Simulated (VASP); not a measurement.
# YCu (Pm-3m) in VASP: a series of runs

One crystal, YCu, is run at these levels: PBEsol+D3(BJ), LDA, BLYP+D3(BJ); tasks: single point, relaxation of cell and atoms.

Program: VASP 6.6.1. These are calculated values, not measurements. Logs are shortened: lines on timing, memory, paths and dates and some standing lists are left out, and cuts for length are marked.

### Step 1. The structure

The structure is cubic, space group Pm-3m (No. 221). The conventional cell has a = 3.373 Å, b = 3.373 Å, c = 3.373 Å, α = 90.00°, β = 90.00°, γ = 90.00°. Y (site symmetry m-3m) is surrounded by 8 Cu at 2.92 Å. Around Cu (site symmetry m-3m) lie 8 Y at 2.92 Å.

The cell comes from a database or a generator and needn't be the stable form of this composition.

### Step 2. Single point, PBEsol+D3(BJ)

The input, INCAR:

```
PREC = Accurate
ENCUT = 520
EDIFF = 1E-6
ISMEAR = -1
SIGMA = 0.1
LREAL = False
LASPH = True
NELM = 60
ALGO = Normal
ISIF = 2
LWAVE = False
LCHARG = True
GGA = PS
IVDW = 12
LELF = True
LVHAR = True
NBANDS = 18
```

The input, KPOINTS:

```
regular mesh
0
Gamma
  7 7 7
```

The input, POSCAR:

```
YCu
1.0
    3.3725271593      0.0000000000      0.0000000000
    0.0000000000      3.3725271593      0.0000000000
    0.0000000000      0.0000000000      3.3725271593
Y Cu
1 1
Direct
    0.0000000000      0.0000000000      0.0000000000
    0.5000000000      0.5000000000      0.5000000000
```

Potentials or basis: VASP PAW PBE potentials, release 64 (Y_sv, Cu).

Launch:

```console
$ cat potpaw_PBE.64/Y_sv/POTCAR potpaw_PBE.64/Cu/POTCAR > POTCAR
$ mpirun -np 1 vasp_std > vasp.out
```

OUTCAR:

```text
PREC = Accurate
   ENCUT = 520
   EDIFF = 1E-6
   ISMEAR = -1
   LREAL = False
   LASPH = True
   NELM = 60
   ISIF = 2
   GGA = PS
   IVDW = 12
 IVDW          = 12

 ion  position               nearest neighbor table
   1  0.000  0.000  0.000-   2 2.92   2 2.92   2 2.92   2 2.92   2 2.92   2 2.92   2 2.92   2 2.92

   2  0.500  0.500  0.500-   1 2.92   1 2.92   1 2.92   1 2.92   1 2.92   1 2.92   1 2.92   1 2.92

  LATTYP: Found a simple cubic cell.
 ALAT       =     3.3725271593

  Lattice vectors:

 A1 = (   3.3725271593,   0.0000000000,   0.0000000000)
 A2 = (   0.0000000000,   3.3725271593,   0.0000000000)
 A3 = (   0.0000000000,   0.0000000000,   3.3725271593)

Analysis of symmetry for initial positions (statically):
=====================================================================
 Subroutine PRICEL returns:
 Original cell was already a primitive cell.

 Routine SETGRP: Setting up the symmetry group for a
 simple cubic supercell.

 Subroutine GETGRP returns: Found 48 space group operations
 (whereof 48 operations were pure point group operations)
 out of a pool of 48 trial point group operations.

The static configuration has the point symmetry O_h .

Analysis of symmetry for dynamics (positions and initial velocities):
=====================================================================
 Subroutine PRICEL returns:
 Original cell was already a primitive cell.

 Routine SETGRP: Setting up the symmetry group for a
 simple cubic supercell.

 Subroutine GETGRP returns: Found 48 space group operations
 (whereof 48 operations were pure point group operations)
 out of a pool of 48 trial point group operations.

The dynamic configuration has the point symmetry O_h .

 Subroutine INISYM returns: Found 48 space group operations
 (whereof 48 operations are pure point group operations),
 and found     1 'primitive' translations

----------------------------------------------------------------------------------------

                                     Primitive cell

  volume of cell :      38.3589

  direct lattice vectors                    reciprocal lattice vectors
     3.372527159  0.000000000  0.000000000     0.296513550  0.000000000  0.000000000
     0.000000000  3.372527159  0.000000000     0.000000000  0.296513550  0.000000000
     0.000000000  0.000000000  3.372527159     0.000000000  0.000000000  0.296513550

  length of vectors
     3.372527159  3.372527159  3.372527159     0.296513550  0.296513550  0.296513550

  position of ions in fractional coordinates (direct lattice)
     0.000000000  0.000000000  0.000000000
     0.500000000  0.500000000  0.500000000

  ion indices of the primitive-cell ions
   primitive index   ion index
                 1           1
                 2           2

----------------------------------------------------------------------------------------

 KPOINTS: regular mesh

Automatic generation of k-mesh.
 Grid dimensions read from file:
 generate k-points for:    7    7    7

 Generating k-lattice:

  Cartesian coordinates                     Fractional coordinates (reciprocal lattice)
     0.042359079  0.000000000  0.000000000     0.142857143  0.000000000  0.000000000
     0.000000000  0.042359079  0.000000000     0.000000000  0.142857143  0.000000000
     0.000000000  0.000000000  0.042359079     0.000000000  0.000000000  0.142857143

  Length of vectors
     0.042359079  0.042359079  0.042359079

  Shift w.r.t. Gamma in fractional coordinates (k-lattice)
     0.000000000  0.000000000  0.000000000

 Subroutine IBZKPT returns following result:
 ===========================================

 Found     20 irreducible k-points:

 Following reciprocal coordinates:
            Coordinates               Weight
  0.000000  0.000000  0.000000      1.000000
  0.142857  0.000000  0.000000      6.000000
  0.285714  0.000000  0.000000      6.000000
  0.428571  0.000000  0.000000      6.000000
  0.142857  0.142857  0.000000     12.000000
  0.285714  0.142857  0.000000     24.000000
[... 12 lines left out ...]
  0.428571  0.428571  0.285714     24.000000
  0.428571  0.428571  0.428571      8.000000
   k-points           NKPTS =     20   k-points in BZ     NKDIM =     20   number of bands    NBANDS=     18
   number of dos      NEDOS =    301   number of ions     NIONS =      2
   total plane-waves  NPLWV =  21952
   dimension x,y,z NGX =    28 NGY =   28 NGZ =   28
   dimension x,y,z NGXF=    56 NGYF=   56 NGZF=   56
   ions per type =               1   1
   NGX,Y,Z   is equivalent  to a cutoff of  13.80, 13.80, 13.80 a.u.
   NGXF,Y,Z  is equivalent  to a cutoff of  27.60, 27.60, 27.60 a.u.
 SYSTEM =  unknown system
   PREC   = accura    normal or accurate (medium, high low for compatibility)
   ISTART =      0    job   : 0-new  1-cont  2-samecut
   ICHARG =      2    charge: 1-file 2-atom 10-const
   ISPIN  =      1    spin polarized calculation?
   LNONCOLLINEAR =      F non collinear calculations
   LSORBIT =      F    spin-orbit coupling
   LASPH  =      T    aspherical Exc in radial PAW
   ENCUT  =  520.0 eV  38.22 Ry    6.18 a.u.   6.27  6.27  6.27*2*pi/ulx,y,z
   NELM   =     60;   NELMIN=  2; NELMDL= -5     # of ELM steps
   EDIFF  = 0.1E-05   stopping-criterion for ELM
   LREAL  =      F    real-space projection
   EDIFFG = 0.1E-04   stopping-criterion for IOM
   NSW    =      0    number of steps for IOM
   IBRION =     -1    ionic relax: 0-MD 1-quasi-New 2-CG
   NFREE  =      0    steps in history (QN), initial steepest desc. (CG)
   ISIF   =      2    stress and relaxation
   ISYM   =      2    0-nonsym 1-usesym 2-fastsym
   POTIM  = 0.5000    time-step for ionic-motion
   TEBEG  =    0.0;   TEEND  =   0.0 temperature during run
   PSTRESS=    0.0 pullay stress
   NELECT =      22.0000    total number of electrons
   NUPDOWN=      -1.0000    fix difference up-down
   EMIN   =  10.00;   EMAX   =-10.00  energy-range for DOS
   EFERMI =   0.00;   METHOD = LEGACY
   ISMEAR =    -1;   SIGMA  =   0.10  broadening in eV -4-tet -1-fermi 0-gaus
   EFERMI_NEDOS =   21; number of points for ismear=-14 and -15
   IALGO  =     38    algorithm
   IMIX   =      4    mixing-type and parameters
     AMIX     =   0.40;   BMIX     =  1.00
     AMIX_MAG =   1.60;   BMIX_MAG =  1.00
  volume/ion in A,a.u.               =      19.18       129.43
  Fermi-wavevector in a.u.,A,eV,Ry     =   1.360171  2.570351 25.171675  1.850066
  Thomas-Fermi vector in A             =   2.486856
   LORBIT       =      0    0 simple, 1 ext, 2 COOP (PROOUT), +10 PAW based schemes
   GGA     = PS    functional components
   LHFCALC =     F    Hartree Fock is set to
   AEXX    =    0.0000 exact exchange contribution
   IVDW    =    12    specifies the selected vdW correction
   LEPSILON=     F    determine dielectric tensor
   LRPA    =     F    only Hartree local field effects (RPA)
 non-spin polarized calculation
  energy-cutoff  :      520.00
  volume of cell :       38.36
 maximum number of plane-waves:      1042
 NGX is ok and might be reduce to    28
   NGX = 13   NGY = 13   NGZ = 13

 number of electron      21.9999994 magnetization

 Free energy of the ion-electron system (eV)
  ---------------------------------------------------
  ext. energy  EPLUGINS =         0.00000000
  ---------------------------------------------------
  free energy    TOTEN  =       -11.55209359 eV

  energy without entropy =      -11.49330720  energy(sigma->0) =      -11.52270039

 E-fermi :   5.2129     XC(G=0): -11.2062

 val. band max:        5.2080554168   @ k =   0.4286   0.4286   0.0000
 cond. band min:       5.2150976130   @ k =   0.2857   0.1429   0.1429
 fundamental gap:      0.0070421962
 Fermi energy:         5.2128622364

 k-point     1 :       0.0000    0.0000    0.0000
  band No.  band energies     occupation
      1     -37.1715      2.00000
      2     -16.9696      2.00000
      3     -16.9696      2.00000
      4     -16.9696      2.00000
      5      -1.5963      2.00000
      6       1.2792      2.00000
[... 10 lines left out ...]
     17      11.6041      0.00000
     18      11.6041      0.00000

 k-point     2 :       0.1429    0.0000    0.0000
  band No.  band energies     occupation
      1     -37.1622      2.00000
      2     -17.0877      2.00000
      3     -16.9600      2.00000
      4     -16.9600      2.00000
      5      -1.2296      2.00000
      6       1.3574      2.00000
[... 10 lines left out ...]
     17      13.0808      0.00000
     18      13.0808      0.00000

 k-point     3 :       0.2857    0.0000    0.0000
  band No.  band energies     occupation
      1     -37.1411      2.00000
      2     -17.3431      2.00000
      3     -16.9383      2.00000
      4     -16.9383      2.00000
      5      -0.2346      2.00000
      6       1.5445      2.00000
[... 10 lines left out ...]
     17      15.0972      0.00000
     18      15.0972      0.00000

 k-point     4 :       0.4286    0.0000    0.0000
  band No.  band energies     occupation
      1     -37.1241      2.00000
      2     -17.5388      2.00000
      3     -16.9207      2.00000
      4     -16.9207      2.00000
      5       1.0685      2.00000
      6       1.7081      2.00000
[... 10 lines left out ...]
     17      14.6240      0.00000
     18      17.1584      0.00000

 k-point     5 :       0.1429    0.1429    0.0000
  band No.  band energies     occupation
      1     -37.1529      2.00000
      2     -17.0854      2.00000
      3     -17.0668      2.00000
      4     -16.9502      2.00000
      5      -0.8856      2.00000
      6       1.4333      2.00000
[... 10 lines left out ...]
     17      12.5641      0.00000
     18      14.0426      0.00000

 k-point     6 :       0.2857    0.1429    0.0000
  band No.  band energies     occupation
      1     -37.1320      2.00000
      2     -17.3279      2.00000
      3     -17.0494      2.00000
      4     -16.9281      2.00000
      5       0.0267      2.00000
      6       1.5739      2.00000
[... 10 lines left out ...]
     17      13.8052      0.00000
     18      15.7049      0.00000

 k-point     7 :       0.4286    0.1429    0.0000
  band No.  band energies     occupation
      1     -37.1152      2.00000
      2     -17.5203      2.00000
      3     -17.0287      2.00000
      4     -16.9103      2.00000
      5       1.1104      2.00000
      6       1.6816      2.00000
[... 10 lines left out ...]
     17      14.9128      0.00000
     18      15.4605      0.00000

 k-point     8 :       0.2857    0.2857    0.0000
  band No.  band energies     occupation
      1     -37.1117      2.00000
      2     -17.3057      2.00000
      3     -17.2783      2.00000
      4     -16.9051      2.00000
      5       0.5980      2.00000
      6       1.5649      2.00000
[... 10 lines left out ...]
     17      13.1371      0.00000
     18      16.0350      0.00000
[... 145 lines left out ...]
     17      13.1647      0.00000
     18      15.1541      0.00000

 k-point    16 :       0.4286    0.4286    0.1429
  band No.  band energies     occupation
      1     -37.0704      2.00000
      2     -17.4326      2.00000
      3     -17.4280      2.00000
      4     -16.9716      2.00000
      5       1.0238      2.00000
      6       1.4839      2.00000
[... 10 lines left out ...]
     17      12.0613      0.00000
     18      14.4991      0.00000

 k-point    17 :       0.2857    0.2857    0.2857
  band No.  band energies     occupation
      1     -37.0828      2.00000
      2     -17.2647      2.00000
      3     -17.2380      2.00000
      4     -17.2380      2.00000
      5       1.5281      2.00000
      6       1.7812      2.00000
[... 10 lines left out ...]
     17      14.3155      0.00000
     18      14.3155      0.00000

 k-point    18 :       0.4286    0.2857    0.2857
  band No.  band energies     occupation
      1     -37.0667      2.00000
      2     -17.4276      2.00000
      3     -17.2277      2.00000
      4     -17.2154      2.00000
      5       1.6110      2.00000
      6       1.6708      2.00000
[... 10 lines left out ...]
     17      12.8536      0.00000
     18      15.9190      0.00000

 k-point    19 :       0.4286    0.4286    0.2857
  band No.  band energies     occupation
      1     -37.0508      2.00000
      2     -17.4006      2.00000
      3     -17.3971      2.00000
      4     -17.1982      2.00000
      5       1.6226      2.00000
      6       1.7094      2.00000
[... 10 lines left out ...]
     17      12.7290      0.00000
     18      14.8015      0.00000

 k-point    20 :       0.4286    0.4286    0.4286
  band No.  band energies     occupation
      1     -37.0350      2.00000
      2     -17.3757      2.00000
      3     -17.3722      2.00000
      4     -17.3722      2.00000
      5       1.7936      2.00000
      6       1.8782      2.00000
[... 10 lines left out ...]
     17      13.5587      0.00000
     18      13.5587      0.00000

------------------------ aborting loop because EDIFF is reached ----------------------------------------

 Edisp (eV)   -0.95434

 E8    (eV) :    -0.6795

  FORCE on cell =-STRESS in cart. coord.  units (eV):
  Direction    XX          YY          ZZ          XY          YZ          ZX
  --------------------------------------------------------------------------------------
  -------------------------------------------------------------------------------------
  Total      -0.01839    -0.01839    -0.01839     0.00000     0.00000    -0.00000
  in kB      -0.76819    -0.76819    -0.76819     0.00000     0.00000    -0.00000
  external pressure =       -0.77 kB  Pullay stress =        0.00 kB

 VOLUME and BASIS-vectors are now :
 -----------------------------------------------------------------------------
  energy-cutoff  :      520.00
  volume of cell :       38.36
      direct lattice vectors                 reciprocal lattice vectors
     3.372527159  0.000000000  0.000000000     0.296513550  0.000000000  0.000000000
     0.000000000  3.372527159  0.000000000     0.000000000  0.296513550  0.000000000
     0.000000000  0.000000000  3.372527159     0.000000000  0.000000000  0.296513550

 POSITION                                       TOTAL-FORCE (eV/Angst)
 -----------------------------------------------------------------------------------
      0.00000      0.00000      0.00000         0.000000      0.000000      0.000000
      1.68626      1.68626      1.68626         0.000000      0.000000      0.000000
 -----------------------------------------------------------------------------------
    total drift:                                0.000000      0.000000      0.000000

  FREE ENERGIE OF THE ION-ELECTRON SYSTEM (eV)
  ---------------------------------------------------
  free  energy   TOTEN  =       -12.5064328818 eV

  energy  without entropy=      -12.4476464986  energy(sigma->0) =      -12.47703969
```

Run time: 16 s. Hardware: 1 thread of Intel Xeon Platinum 8488C (Sapphire Rapids), shared host; peak memory 0.18 GiB.

Results:

```yaml
Free_energy: -12.5064 eV
Pressure: -0.1 GPa
Band_gap_on_the_k_mesh: none (metal or under the smearing width)
Dispersion_energy_per_atom: -0.477 eV
```

Levels at points of the mesh, in eV from the Fermi level:
```csv
k point,band 7,band 8,band 9,band 10,band 11,band 12,band 13,band 14,band 15,band 16
"(0.00, 0.00, 0.00)",-3.93,-3.09,-3.09,-3.09,0.45,0.45,5.15,5.15,5.15,6.39
```

Caveat: the PAW data sets were made with another functional, which shifts forces and pressure a little; pairwise dispersion overbinds metals, which lowers pressure and volume.

### Step 3. Single point, LDA

This run uses another cell than the first one, of 19.37 Å³/atom, 1.010 times its volume.

The input, INCAR:

```
SYSTEM = YCu
PREC = Accurate
ENCUT = 520
EDIFF = 1E-6
ISMEAR = -1
SIGMA = 0.1
LREAL = .False.
LASPH = .True.
NELM = 80
ALGO = Normal
ISIF = 2
LWAVE = .False.
LCHARG = .False.
NBANDS = 18
```

The input, KPOINTS:

```
Automatic mesh
0
Gamma
  7 7 7
  0 0 0
```

The input, POSCAR:

```
YCu
1.0
    3.3836354465      0.0000000000      0.0000000000
    0.0000000000      3.3836354465      0.0000000000
    0.0000000000      0.0000000000      3.3836354465
Y Cu
1 1
Direct
    0.0000000000      0.0000000000      0.0000000000
    0.5000000000      0.5000000000      0.5000000000
```

Potentials or basis: VASP PAW LDA potentials, release 64 (Y_sv, Cu).

Launch:

```console
$ cat potpaw_LDA.64/Y_sv/POTCAR potpaw_LDA.64/Cu/POTCAR > POTCAR
$ mpirun -np 1 vasp_std > vasp.out
```

It took 12 s on 1 thread of Intel Xeon Platinum 8488C (Sapphire Rapids), shared host; peak memory 0.16 GiB.

Results (log left out):

```
Free energy            : -12.0951 eV
Pressure               : 0.2 GPa
Band gap on the k mesh : none (metal or under the smearing width)
```

Levels at points of the mesh, in eV from the Fermi level:
| k point | band 9 | band 10 | band 11 | band 12 | band 13 | band 14 |
| --- | --- | --- | --- | --- | --- | --- |
| (0.00, 0.00, 0.00) | -3.13 | -3.13 | 0.42 | 0.42 | 5.05 | 5.05 |

### Step 4. Single point, BLYP+D3(BJ)

This run uses another cell than the first one, of 19.68 Å³/atom, 1.026 times its volume.

The input, INCAR:

```
PREC = Accurate
ENCUT = 520
EDIFF = 1E-7
ISMEAR = -1
SIGMA = 0.1
LREAL = False
LASPH = True
NELM = 80
ALGO = Normal
ISIF = 2
LWAVE = False
LCHARG = True
GGA = B5
ALDAX = 1.0
AGGAX = 1.0
AGGAC = 1.0
ALDAC = 0.0
IVDW = 12
VDW_S6 = 1.0
VDW_S8 = 2.6996
VDW_A1 = 0.4298
VDW_A2 = 4.2359
LELF = True
LVHAR = True
NBANDS = 18
```

The input, KPOINTS:

```
regular mesh
0
Gamma
  7 7 7
```

The input, POSCAR:

```
YCu
1.0
    3.4015199879      0.0000000000      0.0000000000
    0.0000000000      3.4015199879      0.0000000000
    0.0000000000      0.0000000000      3.4015199879
Y Cu
1 1
Direct
    0.0000000000      0.0000000000      0.0000000000
    0.5000000000      0.5000000000      0.5000000000
```

Potentials or basis: VASP PAW PBE potentials, release 64 (Y_sv, Cu).

Launch:

```console
$ cat potpaw_PBE.64/Y_sv/POTCAR potpaw_PBE.64/Cu/POTCAR > POTCAR
$ mpirun -np 1 vasp_std > vasp.out
```

Wall time 23 s (1 thread of Intel Xeon Platinum 8488C (Sapphire Rapids), shared host); peak memory 0.18 GiB.

Results (log left out):

```
Free energy                : -11.1474 eV
Pressure                   : 0.1 GPa
Band gap on the k mesh     : none (metal or under the smearing width)
Dispersion energy per atom : -1.073 eV
```

Levels at points of the mesh, in eV from the Fermi level:
```tsv
k point	band 7	band 8	band 9	band 10	band 11	band 12	band 13	band 14	band 15	band 16
(0.00, 0.00, 0.00)	-3.91	-3.15	-3.15	-3.15	0.43	0.43	4.77	4.77	4.77	6.26
```

Caveat: the PAW data sets were made with another functional, which shifts forces and pressure a little; pairwise dispersion overbinds metals, which lowers pressure and volume.

(Continued in part 2 of 2.)
